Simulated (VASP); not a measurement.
Wanted: the native input for a VASP 6.6.1 run.

```yaml
Task: single point
Functional: PBE
Potentials_or_basis: VASP PAW PBE potentials, release 64 (Ga_d, Sb)
Cutoff: 520 eV
k_mesh: 16 × 16 × 16
Occupations: gaussian, width 0.15 eV
Spin: no spin polarisation
Dipole_correction: no
Further_INCAR_settings: ALGO = Normal; EDIFF = 1e-06; NBANDS = 16
```

The structure of GaSb lies in POSCAR:

```
GaSb
1.0
    0.0000000000      3.1069206316      3.1069206316
    2.9515746000      0.0000000000      3.1069206316
    2.9515746000      3.1069206316      0.0000000000
Ga Sb
1 1
Direct
    0.0000000000      0.0000000000      0.0000000000
    0.7500000000      0.7500000000      0.7500000000
```

This cell differs from its parent crystal: strain -0.0500 x Voigt [1, 0, 0, 0, 0, 0].

These files were run (other wordings do the same):

INCAR

```
  PREC = Accurate
  ENCUT = 520
  EDIFF = 1E-6
  ISMEAR = 0
  SIGMA = 0.15
  LREAL = F
  LASPH = T
  NELM = 100
  ALGO = Normal
  ISIF = 2
  LWAVE = F
  LCHARG = F
  GGA = PE
  NBANDS = 16
```

KPOINTS

```
Automatic mesh
0
Gamma
  16 16 16
```

Potentials or basis: VASP PAW PBE potentials, release 64 (Ga_d, Sb).

Launch:

```bash
$ cat potpaw_PBE.64/Ga_d/POTCAR potpaw_PBE.64/Sb/POTCAR > POTCAR
$ mpirun -np 1 vasp_std > vasp.out
```

Results of the run:

The pressure is 2.6 GPa. The band gap on the k mesh is 0.13 eV, direct.

Caveat: the cell differs from its parent crystal (strain -0.0500 x Voigt [1, 0, 0, 0, 0, 0]); spin-orbit coupling is left out, which moves the levels of the heavy elements.

Run time: 6.5 min on 1 thread of AMD EPYC 7R43 64-Core Processor (Zen 3), on a shared host, peak memory 0.41 GiB.
